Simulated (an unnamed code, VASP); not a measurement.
## Cross-check of CuS2 between VASP and the unnamed code

One calculation is typed for both programs; each brings its own data sets. How far apart do they land? Of the first pair: The structure shown is the start of the unnamed-code relaxation below; VASP solves that cell, so the two are compared at the walk's first step.

Program: the unnamed code. Level of theory: plane waves, with VASP 6.6.1 beside it; RPBE. Results are calculated unless marked as measured.

## Step 1: Starting point

The cell holds 3 atoms: 1 Cu and 2 S. Cell: a = 3.728 Å, b = 3.728 Å, c = 28.526 Å, α = 90.0°, β = 90.0°, γ = 60.0°. Vacuum lies along c. The height across the vacuum is the one that the program set for its solve, not the one typed.

## Step 2: unnamed code: relaxation, RPBE

The unnamed code runs on its default PAW (the set named soft_2) files.

The two programs are compared at the cell with which this relaxation starts, whose forces are those of its first step.

Contents of input.yaml:

```yaml
crystal:
  lattice:
    - [3.7276820485, 2.9e-09, 0.0]
    - [1.8638410218, 3.2282673527, 0.0]
    - [0.0, 0.0, 17.8666754]
  atoms:
    - { symbol: Cu, position: [0.3333333333, 0.3333333333, 0.5] }
    - { symbol: S, position: [0.0, 0.0, 0.43387015] }
    - { symbol: S, position: [0.6666666667, 0.6666666667, 0.56612985] }
  periodic: [true, true, false]
kpoints:
  mp_grid: { grid: [7, 7, 1] }
scf:
  occupations: { method: fermi_dirac, width: 0.05 }
hamiltonian:
  xc: rpbe
output:
  forces: true
  stress: true
relax:
  f_tol: 0.02
  max_steps: 50
  cell: {}
```

Run with:

```console
dft run input.yaml --threads 1 --pin off --max-ram 4096MiB --backend cpu --events-out ev --progress --plain --runs-dir out
```

Numbers of over 12 decimals in the logs are rounded to 6 here.

Output:

```text
Warning: crystal.periodic: the lattice vector that does not repeat stood 0.000° off the slab's normal, 17.867 Å along it as the deck builds it. The run solves the slab on a vector along the normal, 28.526 Å long, with every atom where it was (on the deck's vector they left 15.50 Å outside them, and the widest stretch free of ions among them is 1.18 Å). A fractional position that the run reports is one of the run's ce [...]
crystal.periodic: the lattice vector that does not repeat stood 0.000° off the slab's normal, 17.867 Å along it as the deck builds it. The run solves the slab on a vector along the normal, 28.526 Å long, with every atom where it was (on the deck's vector they left 15.50 Å outside them, and the widest stretch free of ions among them is 1.18 Å). A fractional position that the run reports is one of the run's cell, which [...]
Engine: dft, aarch64-unknown-linux-gnu
Pseudopotentials: kind: paw
Pseudopotential: Cu, paw, valence charge 19, recommended cutoff 420 eV (normal), Cu.paw
Pseudopotential: S, paw, valence charge 6, recommended cutoff 420 eV (normal), S.paw
Functional definition: RPBE
  parameter kappa = 0.804
  parameter beta = 0.066725
  exchange = rpbe_x(kappa = kappa, mu = beta*pi^2/3)
  correlation = pbe_c(beta = beta)
Crystal: 3 atoms, lattice volume = 343.282 Å³
Basis set: ecut = 420 eV, 6755 PW (Γ), exchange–correlation on 50×50×384 points (8 copies of the dense FFT grid, shifted against one another)
Bands: 20, of which v1, the nominal top of the filled ones, is band 16 counted from 1 (15 counted from 0)
Symmetry: 12 space group operations
Space group: P-3m1 (ITA 164), of the structure as read, at distance tolerance 7.0e-5 Å
k-points: 8 of 49
Non-local potential: Cu, projectors of the file, l = 0: 3, l = 1: 2, l = 2: 3, l = 3: 1
Non-local potential: S, projectors of the file, l = 0: 2, l = 1: 2, l = 2: 2
PAW form: soft (Blöchl's): semilocal exchange-correlation on the pseudo side does not see the compensation charge
PAW frozen core: Cu, regenerated for the run's functional, and the local potential with it (the file was generated under x = pbe(κ = 0.804, μ = 0.219515), c = pbe(β = 0.066725))
PAW frozen core: S, regenerated for the run's functional, and the local potential with it (the file was generated under x = pbe(κ = 0.804, μ = 0.219515), c = pbe(β = 0.066725))
PAW one-centre angular grid: Cu, 590 points (default); XC on 64 Gauss nodes
PAW one-centre angular grid: S, 110 points (default); XC on 64 Gauss nodes
Initial density: superposition of atomic densities (neutral atoms: chi_scale 0, normalization atom), corrected by the library's trained network
Initial wavefunctions: pseudopotential atomic-orbital guess
Functional: x = rpbe, c = pbe(β = 0.066725)
[...]
SCF 3 converged in 9 iterations: F = -8440.556008 eV  dr2 = 8.79e-8
relax step   3: F+E_penalty+E_count = -8440.55600787 eV  Δ(F+E_penalty+E_count) = -1.107e-1 eV  max|allowed force component| = 4.765e-2 eV/Å  Δτ_max = 0.0872 Å  P = -0.538 N/m  Ω = 293.622 Å³  energy of the carried Pulay correction = +1.831e-3 eV  fix = [c, alpha, beta]  reactions: c -0.000 N/m  (9 SCF iters, dr2 threshold 3.00e-7 eV, accepted)
[...]
relax step   4: F+E_penalty+E_count = -8440.55837337 eV  Δ(F+E_penalty+E_count) = -2.365e-3 eV  max|allowed force component| = 2.046e-2 eV/Å  Δτ_max = 0.0097 Å  P = +0.155 N/m  Ω = 288.035 Å³  energy of the carried Pulay correction = +2.055e-3 eV  fix = [c, alpha, beta]  reactions: c +0.000 N/m  (7 SCF iters, dr2 threshold 3.00e-7 eV, accepted)
[...]
relax step   5: F+E_penalty+E_count = -8440.55849101 eV  Δ(F+E_penalty+E_count) = -1.176e-4 eV  max|allowed force component| = 3.729e-4 eV/Å  Δτ_max = 0.0004 Å  P = +0.009 N/m  Ω = 288.948 Å³  energy of the carried Pulay correction = +2.018e-3 eV  fix = [c, alpha, beta]  reactions: c +0.000 N/m  (7 SCF iters, dr2 threshold 3.92e-8 eV, accepted)
[...]
relax step   6: F+E_penalty+E_count = -8440.55596243 eV  Δ(F+E_penalty+E_count) = +2.529e-3 eV  max|allowed force component| = 3.936e-4 eV/Å  Δτ_max = 0.0000 Å  P = +0.010 N/m  Ω = 288.948 Å³  fix = [c, alpha, beta]  reactions: c +0.000 N/m  stress off target by 1.03e-2 N/m on what of the cell is left free  SCF on the basis re-selected at this cell (its energy is not comparable with the rows above)  (9 SCF iters)
basis re-selected at this cell: Δ(F+E_penalty+E_count) = +2.529e-3 eV, ΔP = +0.001 N/m vs the last step (what re-selecting the basis moved, of the pressure what is left beyond the Pulay correction that the steps carried, after the strain that the cell walked since its last selection, with what the two solves' SCF thresholds leave and, on support functions, any second-order correction that the steps lacked; it is no measure of the basis error at this ecutwfc). The dense FFT grid was sized anew with the basis: this SCF ran on 24×24×192 points, the steps before it on 25×25×192, so part of this shift can come from that change (see relax.cell in the input reference). [rest of the remark cut]
SCF converged after 9 iterations
Free energy (F): -8440.555962 eV
Harris-Foulkes:  -8440.555962 eV  (|F-HF|=1.78e-10)
Internal energy: -8440.524345 eV  (E = F + TS)
E sigma→0 (E₀):  -8440.540154 eV
Entropy (-TS):   -0.031618 eV (-10.539 meV/atom)
Fermi energy:    -5.790789 eV
--- Per-component energies (eV) ---
  E_band       = -945.902629
  E_kinetic    = 506.179382
  E_local      = -57653.524355  (includes V_loc(G=0)·N_el)
  E_nonlocal   = 437.612321
  E_hartree    = 28248.032142
  E_xc         = -281.933533
  E_vxc        = -287.064398  (∫ρ·V_xc dr)
  E_paw        = -2866.808550  (= ΣΔE_a)
  E_vpaw       = -445.170092  (= ΣTr[D̂ρ^β])
  E_aug_tail   = 0.000309  (compensation charges beyond the density's cutoff)
  E_ewald      = 23170.033338
  E_core_change = -0.115398  (= ΣΔE_core)
  E_smearing   = -0.031618  (= −TS)
  E_closure    = 0.000000  (closes the sum)
  Σ components = -8440.555962   (vs F -8440.555962, Δ=0.00e0)
--- Forces (eV/Å), atoms counted from 1 ---
  atom   1  Cu     0.00000000    -0.00000000     0.00000000
  atom   2  S     -0.00000000     0.00000000     0.00039363
  atom   3  S      0.00000000    -0.00000000    -0.00039363
  max |Σ_I F_I| component: 1.85e-17 eV/Å
--- 2D stress c σ (N/m, compression-positive) ---
        0.010272      -0.000000      -0.000000
        0.000000       0.010272       0.000000
       -0.000000       0.000000       0.000000
  P = ½ c Tr σ = 0.0103 N/m
--- Relaxed structure (5 steps of the walk, 5 accepted, 1 SCFs on fresh bases) ---
  F+E_penalty+E_count = -8440.55596243 eV   max|allowed force component| = 3.936e-4 eV/Å   (the final SCF, on the basis selected at the relaxed cell)
  cell:  # Å, volume = 288.9485 Å³
    - [3.419982, 2.6280586351889445e-9, 0]
    - [1.709991, 2.961791, 0]
    - [0, 0, 28.526082]
  atoms:
    - { symbol: Cu, position: [0.333333, 0.333333, 0.313164] }
    - { symbol: S, position: [0, 0, 0.268337] }
    - { symbol: S, position: [0.666667, 0.666667, 0.357991] }
```

Run time: 22 s. Hardware: 1 thread of Arm Neoverse V1, shared host; peak memory 0.47 GiB.

In the SCF lines HF is the Harris–Foulkes energy and dr2 the Hartree energy of the density residual, in eV; the loop may stop once dr2 is under the threshold and the program's other checks hold. Hψ counts applications of the Hamiltonian.

## Step 3: VASP: single point, RPBE, start cell, pair 1

The same cell, functional, mesh and smearing now go to VASP, with its own data sets.

Lines of VASP's logs that name or quote its potential files are left out.

Contents of INCAR:

```
SYSTEM = CuS2
PREC = Accurate
ENCUT = 520
EDIFF = 1E-06
NELM = 120
ISMEAR = -1
SIGMA = 0.05
LREAL = .FALSE.
ALGO = Normal
GGA = RP
NBANDS = 17
LASPH = .TRUE.
LORBIT = 11
LWAVE = .FALSE.
LCHARG = .FALSE.
ISIF = 2
LDIPOL = .TRUE.
IDIPOL = 3
DIPOL = 0.5 0.5 0.313
LVHAR = .TRUE.
GGA_COMPAT = .FALSE.
NELMDL = -8
```

Contents of POSCAR:

```
CuS2
1.0
    3.7276820000      0.0000000000      0.0000000000
    1.8638410000      3.2282670000      0.0000000000
    0.0000000000      0.0000000000     28.5260820000
Cu S
1 2
Direct
    0.3333333333      0.3333333333      0.3131638618
    1.0000000000      1.0000000000      0.2717449070
    0.6666666666      0.6666666666      0.3545828166
```

Contents of KPOINTS:

```
Automatic mesh
0
Gamma
7 7 1
0 0 0
```

Potentials, in the order of the species: Cu and S (PBE family, release 64).

Run with:

```console
mpirun -np 1 vasp_std
```

Output:

```text
[banner, memory and clock lines left out]
running    1 mpi-ranks, on    1 nodes
 distrk:  each k-point on    1 cores,    1 groups
 distr:  one band on    1 cores,    1 groups

 POSCAR found type information on POSCAR CuS
 POSCAR found :  2 types and       3 ions
|                                                                             |
|               ----> ADVICE to this user running VASP <----                  |
|                                                                             |
|     You enforced a specific xc type in the INCAR file but a different       |
|     [... a line on the potential file left out ...]
|     I HOPE YOU KNOW WHAT YOU ARE DOING!                                     |
|                                                                             |

 LDA part: xc-table for (Slater+PW92), standard interpolation
 POSCAR, INCAR and KPOINTS ok, starting setup
 FFT: planning ... GRIDC
 FFT: planning ... GRID_SOFT
 FFT: planning ... GRID
 WAVECAR not read
 entering main loop
       N       E                     dE             d eps       ncg     rms          rms(c)
DAV:   1     0.177300191046E+03    0.17730E+03   -0.71052E+03   272   0.950E+02
DAV:   2     0.182423001198E+02   -0.15906E+03   -0.14952E+03   312   0.222E+02
DAV:   3    -0.120894435876E+02   -0.30332E+02   -0.28541E+02   397   0.896E+01
DAV:   4    -0.138095186253E+02   -0.17201E+01   -0.16621E+01   360   0.280E+01
DAV:   5    -0.138716439698E+02   -0.62125E-01   -0.62053E-01   464   0.563E+00
DAV:   6    -0.138722536341E+02   -0.60966E-03   -0.60953E-03   384   0.499E-01
DAV:   7    -0.138722903047E+02   -0.36671E-04   -0.36669E-04   456   0.146E-01
DAV:   8    -0.138722906477E+02   -0.34297E-06   -0.34308E-06   376   0.106E-02    0.208E+01
DAV:   9    -0.226917953275E+02   -0.88195E+01   -0.90720E+01   327   0.304E+02    0.199E+01
DAV:  10    -0.115238741304E+02    0.11168E+02   -0.23422E+01   343   0.130E+02    0.996E+00
DAV:  11    -0.103840649604E+02    0.11398E+01   -0.13123E+01   356   0.971E+01    0.867E+00
DAV:  12    -0.983298349735E+01    0.55108E+00   -0.60071E+00   385   0.703E+01    0.318E+00
DAV:  13    -0.974433133775E+01    0.88652E-01   -0.82949E-01   395   0.279E+01    0.107E+00
DAV:  14    -0.976723410856E+01   -0.22903E-01   -0.13433E-01   422   0.334E+00    0.159E+00
[...]
DAV:  21    -0.974072487775E+01    0.64335E-04   -0.49942E-04   349   0.122E-01    0.619E-02
DAV:  22    -0.974070972450E+01    0.15153E-04   -0.38763E-05   307   0.162E-01    0.374E-02
DAV:  23    -0.974071785753E+01   -0.81330E-05   -0.89680E-06   362   0.254E-02    0.287E-02
DAV:  24    -0.974071184149E+01    0.60160E-05   -0.25353E-05   376   0.160E-01    0.122E-02
DAV:  25    -0.974071624332E+01   -0.44018E-05   -0.70343E-06   386   0.558E-02    0.633E-03
DAV:  26    -0.974072122643E+01   -0.49831E-05   -0.22510E-06   276   0.188E-02    0.514E-03
DAV:  27    -0.974072630372E+01   -0.50773E-05   -0.15669E-06   248   0.330E-02    0.668E-03
DAV:  28    -0.974072706616E+01   -0.76244E-06   -0.15437E-06   311   0.450E-02
   1 F= -.97407271E+01 E0= -.97119104E+01  d E =-.576332E-01
```

(Part 1 of 2 ends here.)

[Lines on the potential files, build, host, timing and source positions are cut from VASP's logs without a mark.]

[Logs are printed without paths, hosts, clocks, repeated set-up lines and the standing remarks that a program may print on its own settings, such as how far it seeks lower states.]

[Hosts, paths, dates, database ids (printed as entryN), source tags and the programs' standing remarks are cut or masked in the printed files.]

[VASP runs that did not converge can be left out without a line of their own.]
